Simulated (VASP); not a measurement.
# Li3In (Fm-3m) in VASP: further runs

Runs on Li3In. Level: PBEsol. Tasks: single point.

Everything below comes from runs of VASP 6.6.1. Logs are shortened: lines on timing, memory, paths and dates and some standing lists are left out, and cuts for length are marked.

### 1 The cell of the first run

Symmetry: Fm-3m, No. 225, cubic system. The conventional cell has a = 6.587 Å, b = 6.587 Å, c = 6.587 Å, α = 90.00°, β = 90.00°, γ = 90.00°. Within 3.8 Å of Li (site symmetry -43m) lie 10 Li at 2.85 to 3.29 Å and 4 In at 2.85 Å. Within 3.8 Å of Li (site symmetry m-3m) lie 8 Li at 2.85 Å and 6 In at 3.29 Å. Within 3.8 Å of In (site symmetry m-3m) lie 14 Li at 2.85 to 3.29 Å.

### 2 Single point, PBEsol

INCAR reads:

```
PREC = Accurate
ENCUT = 750
EDIFF = 1E-6
ISMEAR = -1
SIGMA = 0.05
LREAL = F
LASPH = T
NELM = 120
ALGO = Normal
ISIF = 2
LWAVE = F
LCHARG = T
GGA = PS
LELF = T
LVHAR = T
NBANDS = 19
GGA_COMPAT = F
```

KPOINTS reads:

```
Automatic mesh
0
Gamma
  2 2 2
```

POSCAR reads:

```
Li3In
1.0
    0.0000000000      3.2934690000      3.2934690000
    3.2934690000      0.0000000000      3.2934690000
    3.2934690000      3.2934690000      0.0000000000
Li In
3 1
Direct
    0.2500000000      0.2500000000      0.2500000000
    0.7500000000      0.7500000000      0.7500000000
    0.5000000000      0.5000000000      0.5000000000
    0.0000000000      0.0000000000      0.0000000000
```

Potentials or basis: VASP PAW PBE potentials, release 64 (Li_sv, In_d).

Command:

```bash
> cat potpaw_PBE.64/Li_sv/POTCAR potpaw_PBE.64/In_d/POTCAR > POTCAR
> mpirun -np 1 vasp_std > vasp.out
```

OUTCAR:

```text
PREC = Accurate
   ENCUT = 750
   EDIFF = 1E-6
   ISMEAR = -1
   LREAL = F
   LASPH = T
   NELM = 120
   ISIF = 2
   GGA = PS

 ion  position               nearest neighbor table
   1  0.250  0.250  0.250-   4 2.85   4 2.85   4 2.85   4 2.85
   2  0.750  0.750  0.750-   4 2.85   4 2.85   4 2.85   4 2.85
   3  0.500  0.500  0.500-   4 3.29   4 3.29   4 3.29   4 3.29   4 3.29   4 3.29
   4  0.000  0.000  0.000-   2 2.85   2 2.85   2 2.85   1 2.85   2 2.85   1 2.85   1 2.85   1 2.85
                             3 3.29   3 3.29   3 3.29   3 3.29   3 3.29   3 3.29

  LATTYP: Found a face centered cubic cell.
 ALAT       =     6.5869380000

  Lattice vectors:

 A1 = (   0.0000000000,   3.2934690000,   3.2934690000)
 A2 = (   3.2934690000,   0.0000000000,   3.2934690000)
 A3 = (   3.2934690000,   3.2934690000,   0.0000000000)

Analysis of symmetry for initial positions (statically):
=====================================================================
 Subroutine PRICEL returns:
 Original cell was already a primitive cell.

 Routine SETGRP: Setting up the symmetry group for a
 face centered cubic supercell.

 Subroutine GETGRP returns: Found 48 space group operations
 (whereof 48 operations were pure point group operations)
 out of a pool of 48 trial point group operations.

The static configuration has the point symmetry O_h .

Analysis of symmetry for dynamics (positions and initial velocities):
=====================================================================
 Subroutine PRICEL returns:
 Original cell was already a primitive cell.

 Routine SETGRP: Setting up the symmetry group for a
 face centered cubic supercell.

 Subroutine GETGRP returns: Found 48 space group operations
 (whereof 48 operations were pure point group operations)
 out of a pool of 48 trial point group operations.

The dynamic configuration has the point symmetry O_h .

 Subroutine INISYM returns: Found 48 space group operations
 (whereof 48 operations are pure point group operations),
 and found     1 'primitive' translations

----------------------------------------------------------------------------------------

                                     Primitive cell

  volume of cell :      71.4481

  direct lattice vectors                    reciprocal lattice vectors
     0.000000000  3.293469000  3.293469000    -0.151815608  0.151815608  0.151815608
     3.293469000  0.000000000  3.293469000     0.151815608 -0.151815608  0.151815608
[... 68 lines left out ...]
   LREAL  =      F    real-space projection
   EDIFFG = 0.1E-04   stopping-criterion for IOM
   NSW    =      0    number of steps for IOM
   IBRION =     -1    ionic relax: 0-MD 1-quasi-New 2-CG
   NFREE  =      0    steps in history (QN), initial steepest desc. (CG)
   ISIF   =      2    stress and relaxation
   ISYM   =      2    0-nonsym 1-usesym 2-fastsym
   POTIM  = 0.5000    time-step for ionic-motion
   TEBEG  =    0.0;   TEEND  =   0.0 temperature during run
   PSTRESS=    0.0 pullay stress
   NELECT =      22.0000    total number of electrons
   NUPDOWN=      -1.0000    fix difference up-down
   EMIN   =  10.00;   EMAX   =-10.00  energy-range for DOS
   EFERMI =   0.00;   METHOD = LEGACY
   ISMEAR =    -1;   SIGMA  =   0.05  broadening in eV -4-tet -1-fermi 0-gaus
   EFERMI_NEDOS =   21; number of points for ismear=-14 and -15
   IALGO  =     38    algorithm
   IMIX   =      4    mixing-type and parameters
     AMIX     =   0.40;   BMIX     =  1.00
     AMIX_MAG =   1.60;   BMIX_MAG =  1.00
  volume/ion in A,a.u.               =      17.86       120.54
  Fermi-wavevector in a.u.,A,eV,Ry     =   1.105483  2.089060 16.627586  1.222093
  Thomas-Fermi vector in A             =   2.241971
   LORBIT       =      0    0 simple, 1 ext, 2 COOP (PROOUT), +10 PAW based schemes
   GGA     = PS    functional components
   LHFCALC =     F    Hartree Fock is set to
   AEXX    =    0.0000 exact exchange contribution
   IVDW    =     0    specifies the selected vdW correction
   LEPSILON=     F    determine dielectric tensor
   LRPA    =     F    only Hartree local field effects (RPA)
 non-spin polarized calculation
  energy-cutoff  :      750.00
  volume of cell :       71.45
 maximum number of plane-waves:      3383
 NGX is ok and might be reduce to    42
   NGX = 21   NGY = 21   NGZ = 21

 number of electron      21.9999992 magnetization

 Free energy of the ion-electron system (eV)
  ---------------------------------------------------
  ext. energy  EPLUGINS =         0.00000000
  ---------------------------------------------------
  free energy    TOTEN  =        -9.49223098 eV

  energy without entropy =       -9.42583721  energy(sigma->0) =       -9.45903410

 E-fermi :   4.7363     XC(G=0):  -8.7062

 val. band max:        2.6107760724   @ k =   0.5000   0.5000   0.0000
 cond. band min:       4.7619478016   @ k =   0.5000   0.0000   0.0000
 fundamental gap:      2.1511717292
 Fermi energy:         4.7363397266

 k-point     1 :       0.0000    0.0000    0.0000
  band No.  band energies     occupation
      1     -42.6485      2.00000
      2     -41.8552      2.00000
      3     -41.8466      2.00000
      4     -10.5407      2.00000
      5     -10.5407      2.00000
      6     -10.5407      2.00000
[... 43 lines left out ...]
      6     -10.5120      2.00000
[... 11 lines left out ...]
     18      12.6357      0.00000
     19      14.3201      0.00000

------------------------ aborting loop because EDIFF is reached ----------------------------------------

  FORCE on cell =-STRESS in cart. coord.  units (eV):
  Direction    XX          YY          ZZ          XY          YZ          ZX
  --------------------------------------------------------------------------------------
  -------------------------------------------------------------------------------------
  Total       -0.3204821     -0.3204821     -0.3204821     -0.0000000     -0.0000000     -0.0000000
  in kB       -7.1866014     -7.1866014     -7.1866014     -0.0000000     -0.0000000     -0.0000000
  external PRESSURE =      -7.1866014 kB  Pullay stress =       0.0000000 kB

 VOLUME and BASIS-vectors are now :
 -----------------------------------------------------------------------------
  energy-cutoff  :      750.00
  volume of cell :       71.45
      direct lattice vectors                 reciprocal lattice vectors
     0.000000000  3.293469000  3.293469000    -0.151815608  0.151815608  0.151815608
     3.293469000  0.000000000  3.293469000     0.151815608 -0.151815608  0.151815608
     3.293469000  3.293469000  0.000000000     0.151815608  0.151815608 -0.151815608

 POSITION                                       TOTAL-FORCE (eV/Angst)
 -----------------------------------------------------------------------------------
      1.64673      1.64673      1.64673         0.000000      0.000000     -0.000000
      4.94020      4.94020      4.94020        -0.000000     -0.000000      0.000000
      3.29347      3.29347      3.29347        -0.000000      0.000000      0.000000
      0.00000      0.00000      0.00000        -0.000000      0.000000      0.000000
 -----------------------------------------------------------------------------------
    total drift:                               -0.000000      0.000000      0.000000

  FREE ENERGIE OF THE ION-ELECTRON SYSTEM (eV)
  ---------------------------------------------------
  free  energy   TOTEN  =        -9.4922309833 eV

  energy  without entropy=       -9.4258372123  energy(sigma->0) =       -9.45903410
```

OSZICAR:

```text
N       E                     dE             d eps       ncg     rms          rms(c)
DAV:   1     0.169187475173E+03    0.16919E+03   -0.12233E+04   114   0.164E+03
DAV:   2     0.987940547684E+01   -0.15931E+03   -0.15356E+03   114   0.385E+02
DAV:   3    -0.788157781456E+01   -0.17761E+02   -0.17593E+02   195   0.925E+01
DAV:   4    -0.951363555934E+01   -0.16321E+01   -0.16256E+01   185   0.270E+01
DAV:   5    -0.965321633385E+01   -0.13958E+00   -0.13956E+00   166   0.505E+00    0.349E+00
DAV:   6    -0.951906813990E+01    0.13415E+00   -0.31011E-01   166   0.681E+00    0.147E+00
DAV:   7    -0.949568427401E+01    0.23384E-01   -0.50559E-02   158   0.234E+00    0.604E-01
DAV:   8    -0.949228708854E+01    0.33972E-02   -0.97083E-03   220   0.710E-01    0.104E-01
DAV:   9    -0.949223440130E+01    0.52687E-04   -0.57988E-04   158   0.184E-01    0.502E-02
DAV:  10    -0.949223274610E+01    0.16552E-05   -0.51510E-05   212   0.424E-02    0.151E-02
DAV:  11    -0.949223110213E+01    0.16440E-05   -0.41078E-06   158   0.117E-02    0.555E-03
DAV:  12    -0.949223098331E+01    0.11882E-06   -0.25123E-07   123   0.362E-03
   1 F= -.94922310E+01 E0= -.94590341E+01  d E =-.663938E-01
```

stdout:

```text
POSCAR found type information on POSCAR LiIn
 POSCAR found :  2 types and       4 ions
 scaLAPACK will be used
 -----------------------------------------------------------------------------
|                                                                             |
|                                                                             |
|     You enforced a specific xc type in the INCAR file but a different       |
|     I HOPE YOU KNOW WHAT YOU ARE DOING!                                     |
|                                                                             |
 -----------------------------------------------------------------------------

 LDA part: xc-table for (Slater+PW92), standard interpolation
 POSCAR, INCAR and KPOINTS ok, starting setup
 FFT: planning ... GRIDC
 FFT: planning ... GRID_SOFT
 FFT: planning ... GRID
 WAVECAR not read
 entering main loop
```

Run time: 13 s. Hardware: 1 thread of AMD EPYC 7R43 (Zen 3), shared host; peak memory 0.19 GiB.

What came out:

- Free energy: -9.4922 eV
- Pressure: -0.7 GPa
- Band gap on the k mesh: zero (bands 11 and 12 overlap by 3.06 eV)

Caveat: the k points lie up to 0.83 Å⁻¹ apart, too coarse for converged energies and pressures of a metal; the PAW data sets were made with another functional, which shifts forces and pressure a little; spin-orbit coupling is left out, which moves the levels of the heavy elements.

### 3 Single point, PBEsol

INCAR reads:

```
SYSTEM = Li3In
PREC     = Accurate       ! precision mode
ENCUT    = 750            ! plane-wave cutoff, eV
EDIFF    = 1E-6           ! SCF threshold, eV
ISMEAR   = -1             ! smearing method
SIGMA    = 0.05           ! smearing width, eV
LREAL    = .False.        ! projectors in reciprocal space
LASPH    = .True.         ! aspherical terms in the spheres
NELM     = 120            ! most SCF steps
ALGO     = Normal         ! electronic algorithm
ISIF     = 2              ! what is computed and relaxed
LWAVE    = .False.        ! write WAVECAR
LCHARG   = .True.         ! write CHGCAR
GGA      = PS             ! functional
LELF     = .True.         ! ELF
LVHAR    = .True.       
NBANDS   = 19             ! bands
GGA_COMPAT= .False.
```

KPOINTS reads:

```
Automatic mesh
0
Gamma
  3 3 3
  0 0 0
```

POSCAR is that of step 2.

Potentials or basis: VASP PAW PBE potentials, release 64 (Li_sv, In_d).

Command:

```bash
> cat potpaw_PBE.64/Li_sv/POTCAR potpaw_PBE.64/In_d/POTCAR > POTCAR
> mpirun -np 1 vasp_std > vasp.out
```

It took 14 s on 1 thread of AMD EPYC 7R43 (Zen 3), shared host; peak memory 0.2 GiB.

Results (log left out):

* Free energy: -10.0568 eV
* Pressure: -0.4 GPa
* Band gap on the k mesh: zero (bands 11 and 12 overlap by 2.64 eV)

Levels at points of the mesh, in eV from the Fermi level:
| k point | band 8 | band 9 | band 10 | band 11 | band 12 | band 13 |
| --- | --- | --- | --- | --- | --- | --- |
| (0.00, 0.00, 0.00) | -13.97 | -6.53 | 2.29 | 2.29 | 2.29 | 3.64 |

Caveat: the k points lie up to 0.55 Å⁻¹ apart, too coarse for converged energies and pressures of a metal; the PAW data sets were made with another functional, which shifts forces and pressure a little; spin-orbit coupling is left out, which moves the levels of the heavy elements.

### 4 Single point, PBEsol

INCAR reads:

```
SYSTEM = Li3In
  PREC = Accurate
  ENCUT = 750
  EDIFF = 1E-6
  ISMEAR = -1
  SIGMA = 0.05
  LREAL = .FALSE.
  LASPH = .TRUE.
  NELM = 120
  ALGO = Normal
  ISIF = 2
  LWAVE = .FALSE.
  LCHARG = .FALSE.
  GGA = PS
  NBANDS = 19
  GGA_COMPAT = .FALSE.
```

KPOINTS reads:

```
regular mesh
0
G
  4 4 4
  0 0 0
```

POSCAR is that of step 3.

Potentials or basis: VASP PAW PBE potentials, release 64 (Li_sv, In_d).

Command:

```bash
> cat potpaw_PBE.64/Li_sv/POTCAR potpaw_PBE.64/In_d/POTCAR > POTCAR
> mpirun -np 1 vasp_std > vasp.out
```

OUTCAR:

```text
SYSTEM = Li3In
   PREC = Accurate
   ENCUT = 750
   EDIFF = 1E-6
   ISMEAR = -1
   LREAL = .FALSE.
   LASPH = .TRUE.
   NELM = 120
   ISIF = 2
   GGA = PS

 ion  position               nearest neighbor table
   1  0.250  0.250  0.250-   4 2.85   4 2.85   4 2.85   4 2.85
   2  0.750  0.750  0.750-   4 2.85   4 2.85   4 2.85   4 2.85
   3  0.500  0.500  0.500-   4 3.29   4 3.29   4 3.29   4 3.29   4 3.29   4 3.29
   4  0.000  0.000  0.000-   2 2.85   2 2.85   2 2.85   1 2.85   2 2.85   1 2.85   1 2.85   1 2.85
[... 359 lines left out ...]
  --------------------------------------------------------------------------------------
  -------------------------------------------------------------------------------------
  Total       -0.1111875     -0.1111875     -0.1111875      0.0000000      0.0000000      0.0000000
  in kB       -2.4933078     -2.4933078     -2.4933078      0.0000000      0.0000000      0.0000000
  external PRESSURE =      -2.4933078 kB  Pullay stress =       0.0000000 kB

 VOLUME and BASIS-vectors are now :
 -----------------------------------------------------------------------------
  energy-cutoff  :      750.00
  volume of cell :       71.45
      direct lattice vectors                 reciprocal lattice vectors
     0.000000000  3.293469000  3.293469000    -0.151815608  0.151815608  0.151815608
     3.293469000  0.000000000  3.293469000     0.151815608 -0.151815608  0.151815608
     3.293469000  3.293469000  0.000000000     0.151815608  0.151815608 -0.151815608

 POSITION                                       TOTAL-FORCE (eV/Angst)
 -----------------------------------------------------------------------------------
      1.64673      1.64673      1.64673         0.000000      0.000000     -0.000000
      4.94020      4.94020      4.94020        -0.000000     -0.000000      0.000000
      3.29347      3.29347      3.29347         0.000000      0.000000     -0.000000
      0.00000      0.00000      0.00000         0.000000      0.000000     -0.000000
 -----------------------------------------------------------------------------------
    total drift:                               -0.000000      0.000000      0.000000

  FREE ENERGIE OF THE ION-ELECTRON SYSTEM (eV)
  ---------------------------------------------------
  free  energy   TOTEN  =        -9.9301064612 eV

  energy  without entropy=       -9.9048824847  energy(sigma->0) =       -9.91749447
```

stdout:

```text
POSCAR found type information on POSCAR LiIn
 POSCAR found :  2 types and       4 ions
 scaLAPACK will be used
 -----------------------------------------------------------------------------
|                                                                             |
|                                                                             |
|     You enforced a specific xc type in the INCAR file but a different       |
|     I HOPE YOU KNOW WHAT YOU ARE DOING!                                     |
|                                                                             |
 -----------------------------------------------------------------------------

 LDA part: xc-table for (Slater+PW92), standard interpolation
 POSCAR, INCAR and KPOINTS ok, starting setup
 FFT: planning ... GRIDC
 FFT: planning ... GRID_SOFT
 FFT: planning ... GRID
 WAVECAR not read
 entering main loop
```

It took 18 s on 1 thread of AMD EPYC 7R43 (Zen 3), shared host; peak memory 0.2 GiB.

Results:

* Free energy: -9.9301 eV
* Pressure: -0.2 GPa
* Band gap on the k mesh: zero (bands 11 and 12 overlap by 3.57 eV)

Caveat: the k points lie up to 0.41 Å⁻¹ apart, too coarse for converged energies and pressures of a metal; the PAW data sets were made with another functional, which shifts forces and pressure a little; spin-orbit coupling is left out, which moves the levels of the heavy elements.

### 5 Single point, PBEsol

INCAR reads:

```
PREC = Accurate
ENCUT = 750
EDIFF = 1E-6
ISMEAR = -1
SIGMA = 0.05
LREAL = F
LASPH = T
NELM = 120
ALGO = Normal
ISIF = 2
LWAVE = F
LCHARG = F
GGA = PS
NBANDS = 19
GGA_COMPAT = F
```

KPOINTS reads:

```
regular mesh
0
Gamma
  5 5 5
```

POSCAR is that of step 4.

Command:

```bash
> cat potpaw_PBE.64/Li_sv/POTCAR potpaw_PBE.64/In_d/POTCAR > POTCAR
> mpirun -np 1 vasp_std > vasp.out
```

Run time: 23 s. Hardware: 1 thread of AMD EPYC 7R43 (Zen 3), shared host; peak memory 0.21 GiB.

Results (log left out):

* Free energy: -9.9133 eV
* Pressure: -0.2 GPa
* Band gap on the k mesh: zero (bands 11 and 12 overlap by 2.92 eV)

Levels at points of the mesh, in eV from the Fermi level:
| k point | band 6 | band 7 | band 8 | band 9 | band 10 | band 11 | band 12 | band 13 | band 14 | band 15 |
| --- | --- | --- | --- | --- | --- | --- | --- | --- | --- | --- |
| (0.00, 0.00, 0.00) | -14.13 | -14.09 | -14.09 | -6.63 | 2.19 | 2.19 | 2.19 | 3.55 | 3.55 | 3.55 |

Caveat: the PAW data sets were made with another functional, which shifts forces and pressure a little; spin-orbit coupling is left out, which moves the levels of the heavy elements.

### 6 Summary

| k mesh | gap on the mesh (eV) | pressure (GPa) |
| --- | --- | --- |
| 2 × 2 × 2 | none | -0.7 |
| 3 × 3 × 3 | none | -0.4 |
| 4 × 4 × 4 | none | -0.2 |
| 5 × 5 × 5 | none | -0.2 |

Alike in all rows: task single point; level PBEsol; potentials or basis VASP PAW PBE potentials, release 64 (Li_sv, In_d); no spin polarisation; cell as given; cutoff (eV) 750; smearing fermi-dirac 0.05 eV.

Caveats: some runs use coarse meshes; the PAW data sets were made with another functional, which shifts forces and pressure a little; spin-orbit coupling is left out, which moves the levels of the heavy elements.

Total energies depend on the potentials used, so only differences within one code and one set of settings carry meaning.
